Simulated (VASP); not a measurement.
# InBi (F-43m) in VASP: single point with r2SCAN

Aim: the single point of InBi with r2SCAN.

Program: VASP 6.6.1. These are calculated values, not measurements. Logs are shortened: lines on timing, memory, paths and dates and some standing lists are left out, and cuts for length are marked.

**1. The cell of the first run**

The structure is cubic, space group F-43m (No. 216). Conventional cell: a = 6.753 Å, b = 6.753 Å, c = 6.753 Å, α = 90.00°, β = 90.00°, γ = 90.00°. In (site symmetry -43m) has 4 Bi at 2.92 Å within 3.9 Å. Bi (site symmetry -43m) has 4 In at 2.92 Å within 3.9 Å.

**2. Single point, r2SCAN**

File POSCAR:

```
InBi
1.0
    0.0000000000      3.3766652233      3.3766652233
    3.3766652233      0.0000000000      3.3766652233
    3.3766652233      3.3766652233      0.0000000000
In Bi
1 1
Direct
    0.0000000000      0.0000000000      0.0000000000
    0.2500000000      0.2500000000      0.2500000000
```

File INCAR.step1:

```
SYSTEM = InBi
PREC = Accurate
ENCUT = 520
ISMEAR = 0
SIGMA = 0.1
LREAL = .False.
LASPH = .True.
NELM = 100
NBANDS = 21
GGA = PE
ALGO = Normal
EDIFF = 1E-4
LWAVE = .True.
LCHARG = .False.
```

File INCAR.step2:

```
SYSTEM = InBi
PREC = Accurate
ENCUT = 520
EDIFF = 1E-6
ISMEAR = 0
SIGMA = 0.1
LREAL = .False.
LASPH = .True.
NELM = 100
ALGO = Normal
ISIF = 2
LWAVE = .False.
LCHARG = .False.
METAGGA = R2SCAN
LMIXTAU = .True.
NBANDS = 21
ISTART = 1
```

File KPOINTS:

```
Automatic mesh
0
Gamma
  14 14 14
  0 0 0
```

Potentials or basis: VASP PAW PBE potentials, release 64 (In_d, Bi_d).

The run is started by

```
$ cat potpaw_PBE.64/In_d/POTCAR potpaw_PBE.64/Bi_d/POTCAR > POTCAR
$ cp INCAR.step1 INCAR
$ mpirun -np 1 vasp_std > vasp.out
$ cp INCAR.step2 INCAR
$ mpirun -np 1 vasp_std > vasp.out
```

OUTCAR:

```text
SYSTEM = InBi
   PREC = Accurate
   ENCUT = 520
   EDIFF = 1E-6
   ISMEAR = 0
   LREAL = .False.
   LASPH = .True.
   NELM = 100
   ISIF = 2
   METAGGA = R2SCAN
   ISTART = 1

 ion  position               nearest neighbor table
   1  0.000  0.000  0.000-   2 2.92   2 2.92   2 2.92   2 2.92
   2  0.250  0.250  0.250-   1 2.92   1 2.92   1 2.92   1 2.92

  LATTYP: Found a face centered cubic cell.
 ALAT       =     6.7533304466

  Lattice vectors:

 A1 = (   0.0000000000,   3.3766652233,   3.3766652233)
 A2 = (   3.3766652233,   0.0000000000,   3.3766652233)
 A3 = (   3.3766652233,   3.3766652233,   0.0000000000)

Analysis of symmetry for initial positions (statically):
=====================================================================
 Subroutine PRICEL returns:
 Original cell was already a primitive cell.

 Routine SETGRP: Setting up the symmetry group for a
 face centered cubic supercell.

 Subroutine GETGRP returns: Found 24 space group operations
 (whereof 24 operations were pure point group operations)
 out of a pool of 48 trial point group operations.

The static configuration has the point symmetry T_d .

Analysis of symmetry for dynamics (positions and initial velocities):
=====================================================================
 Subroutine PRICEL returns:
 Original cell was already a primitive cell.

 Routine SETGRP: Setting up the symmetry group for a
 face centered cubic supercell.

 Subroutine GETGRP returns: Found 24 space group operations
 (whereof 24 operations were pure point group operations)
 out of a pool of 48 trial point group operations.

The dynamic configuration has the point symmetry T_d .

 Subroutine INISYM returns: Found 24 space group operations
 (whereof 24 operations are pure point group operations),
 and found     1 'primitive' translations

----------------------------------------------------------------------------------------

                                     Primitive cell

  volume of cell :      77.0006

  direct lattice vectors                    reciprocal lattice vectors
     0.000000000  3.376665223  3.376665223    -0.148075088  0.148075088  0.148075088
     3.376665223  0.000000000  3.376665223     0.148075088 -0.148075088  0.148075088
     3.376665223  3.376665223  0.000000000     0.148075088  0.148075088 -0.148075088

  length of vectors
     4.775325754  4.775325754  4.775325754     0.256473576  0.256473576  0.256473576

  position of ions in fractional coordinates (direct lattice)
     0.000000000  0.000000000  0.000000000
[... 70 lines left out ...]
   ISTART =      1    job   : 0-new  1-cont  2-samecut
   ICHARG =      0    charge: 1-file 2-atom 10-const
   ISPIN  =      1    spin polarized calculation?
   LNONCOLLINEAR =      F non collinear calculations
   LSORBIT =      F    spin-orbit coupling
   LASPH  =      T    aspherical Exc in radial PAW
   ENCUT  =  520.0 eV  38.22 Ry    6.18 a.u.   8.88  8.88  8.88*2*pi/ulx,y,z
   NELM   =    100;   NELMIN=  2; NELMDL=  0     # of ELM steps
   EDIFF  = 0.1E-05   stopping-criterion for ELM
   LREAL  =      F    real-space projection
   EDIFFG = 0.1E-04   stopping-criterion for IOM
   NSW    =      0    number of steps for IOM
   IBRION =     -1    ionic relax: 0-MD 1-quasi-New 2-CG
   NFREE  =      0    steps in history (QN), initial steepest desc. (CG)
   ISIF   =      2    stress and relaxation
   ISYM   =      2    0-nonsym 1-usesym 2-fastsym
   POTIM  = 0.5000    time-step for ionic-motion
   TEBEG  =    0.0;   TEEND  =   0.0 temperature during run
   PSTRESS=    0.0 pullay stress
   NELECT =      28.0000    total number of electrons
   NUPDOWN=      -1.0000    fix difference up-down
   EMIN   =  10.00;   EMAX   =-10.00  energy-range for DOS
   EFERMI =   0.00;   METHOD = LEGACY
   ISMEAR =     0;   SIGMA  =   0.10  broadening in eV -4-tet -1-fermi 0-gaus
   EFERMI_NEDOS =   21; number of points for ismear=-14 and -15
   IALGO  =     38    algorithm
   IMIX   =      4    mixing-type and parameters
     AMIX     =   0.40;   BMIX     =  1.00
     AMIX_MAG =   1.60;   BMIX_MAG =  1.00
  volume/ion in A,a.u.               =      38.50       259.81
  Fermi-wavevector in a.u.,A,eV,Ry     =   1.168502  2.208149 18.577357  1.365397
  Thomas-Fermi vector in A             =   2.304988
   LORBIT       =      0    0 simple, 1 ext, 2 COOP (PROOUT), +10 PAW based schemes
   METAGGA = R2SCAN    functional components
   LHFCALC =     F    Hartree Fock is set to
   AEXX    =    0.0000 exact exchange contribution
   IVDW    =     0    specifies the selected vdW correction
   LEPSILON=     F    determine dielectric tensor
   LRPA    =     F    only Hartree local field effects (RPA)
 non-spin polarized calculation
 Gauss-broadening in eV      SIGMA  =   0.10
  energy-cutoff  :      520.00
  volume of cell :       77.00
 maximum number of plane-waves:      2096
   NGX = 17   NGY = 17   NGZ = 17

 number of electron      27.9999999 magnetization

 Free energy of the ion-electron system (eV)
  ---------------------------------------------------
  ext. energy  EPLUGINS =         0.00000000
  ---------------------------------------------------
  free energy    TOTEN  =       -81.25011129 eV

  energy without entropy =      -81.24963204  energy(sigma->0) =      -81.24987166

 E-fermi :   4.4150     XC(G=0):  -9.1292

 val. band max:        4.3927660256   @ k =   0.0000   0.0000   0.0000
 cond. band min:       4.4541304685   @ k =   0.5000   0.0000   0.0000
 fundamental gap:      0.0613644429
 Fermi energy:         4.4150216890

 k-point     1 :       0.0000    0.0000    0.0000
  band No.  band energies     occupation
      1     -18.6443      2.00000
      2     -18.6443      2.00000
      3     -18.6443      2.00000
      4     -18.6111      2.00000
      5     -18.6111      2.00000
      6     -10.7744      2.00000
[... 565 lines left out ...]
     20      12.2966      0.00000
     21      13.0832      0.00000

 [... further k-points ...]
[... 5 lines left out ...]
  --------------------------------------------------------------------------------------
  -------------------------------------------------------------------------------------
  Total        0.0095553      0.0095553      0.0095553     -0.0000000      0.0000000      0.0000000
  in kB        0.1988199      0.1988199      0.1988199     -0.0000000      0.0000000      0.0000000
  external PRESSURE =       0.1988199 kB  Pullay stress =       0.0000000 kB

 VOLUME and BASIS-vectors are now :
 -----------------------------------------------------------------------------
  energy-cutoff  :      520.00
  volume of cell :       77.00
      direct lattice vectors                 reciprocal lattice vectors
     0.000000000  3.376665223  3.376665223    -0.148075088  0.148075088  0.148075088
     3.376665223  0.000000000  3.376665223     0.148075088 -0.148075088  0.148075088
     3.376665223  3.376665223  0.000000000     0.148075088  0.148075088 -0.148075088

 POSITION                                       TOTAL-FORCE (eV/Angst)
 -----------------------------------------------------------------------------------
      0.00000      0.00000      0.00000        -0.000000     -0.000000     -0.000000
      1.68833      1.68833      1.68833         0.000000      0.000000      0.000000
 -----------------------------------------------------------------------------------
    total drift:                               -0.000002     -0.000002     -0.000002

  FREE ENERGIE OF THE ION-ELECTRON SYSTEM (eV)
  ---------------------------------------------------
  free  energy   TOTEN  =       -81.2501112882 eV

  energy  without entropy=      -81.2496320381  energy(sigma->0) =      -81.24987166
```

OUTCAR.step1:

```text
SYSTEM = InBi
   PREC = Accurate
   ENCUT = 520
   ISMEAR = 0
   LREAL = .False.
   LASPH = .True.
[... 797 lines left out ...]
      0.00000      0.00000      0.00000        -0.000000     -0.000000     -0.000000
      1.68833      1.68833      1.68833         0.000000      0.000000      0.000000
 -----------------------------------------------------------------------------------
    total drift:                               -0.000000     -0.000000     -0.000000

  FREE ENERGIE OF THE ION-ELECTRON SYSTEM (eV)
  ---------------------------------------------------
  free  energy   TOTEN  =        -6.4288690123 eV

  energy  without entropy=       -6.4278560953  energy(sigma->0) =       -6.42836255
```

OSZICAR.step1:

```text
N       E                     dE             d eps       ncg     rms          rms(c)
DAV:   1     0.260675192938E+03    0.26068E+03   -0.14261E+04  4368   0.156E+03
DAV:   2     0.166140809164E+02   -0.24406E+03   -0.23916E+03  4428   0.405E+02
DAV:   3    -0.560462953148E+01   -0.22219E+02   -0.22086E+02  5168   0.140E+02
DAV:   4    -0.643826391842E+01   -0.83363E+00   -0.83311E+00  5295   0.296E+01
DAV:   5    -0.649089521554E+01   -0.52631E-01   -0.52630E-01  6792   0.630E+00    0.291E+00
DAV:   6    -0.643509337325E+01    0.55802E-01   -0.10804E-01  6033   0.425E+00    0.164E+00
DAV:   7    -0.642709656440E+01    0.79968E-02   -0.53450E-02  6804   0.224E+00    0.331E-01
DAV:   8    -0.642810500146E+01   -0.10084E-02   -0.61743E-03  5135   0.966E-01    0.123E-01
DAV:   9    -0.642879240185E+01   -0.68740E-03   -0.89293E-04  4946   0.229E-01    0.476E-02
DAV:  10    -0.642886901226E+01   -0.76610E-04   -0.10762E-04  4341   0.881E-02
   1 F= -.64288690E+01 E0= -.64283626E+01  d E =-.101292E-02
```

It took 4 min on 1 thread of Intel Xeon 6975P-C (Granite Rapids), shared host; peak memory 0.33 GiB.

Results:

* Free energy: -81.2501 eV
* Pressure: 0.0 GPa
* Band gap on the k mesh: zero (filled and empty bands touch)

Caveat: the PAW data sets were made with another functional, which shifts forces and pressure a little; spin-orbit coupling is left out, which moves the levels of the heavy elements.

The gap in the log of VASP goes by the Fermi energy; the results here count the filled bands.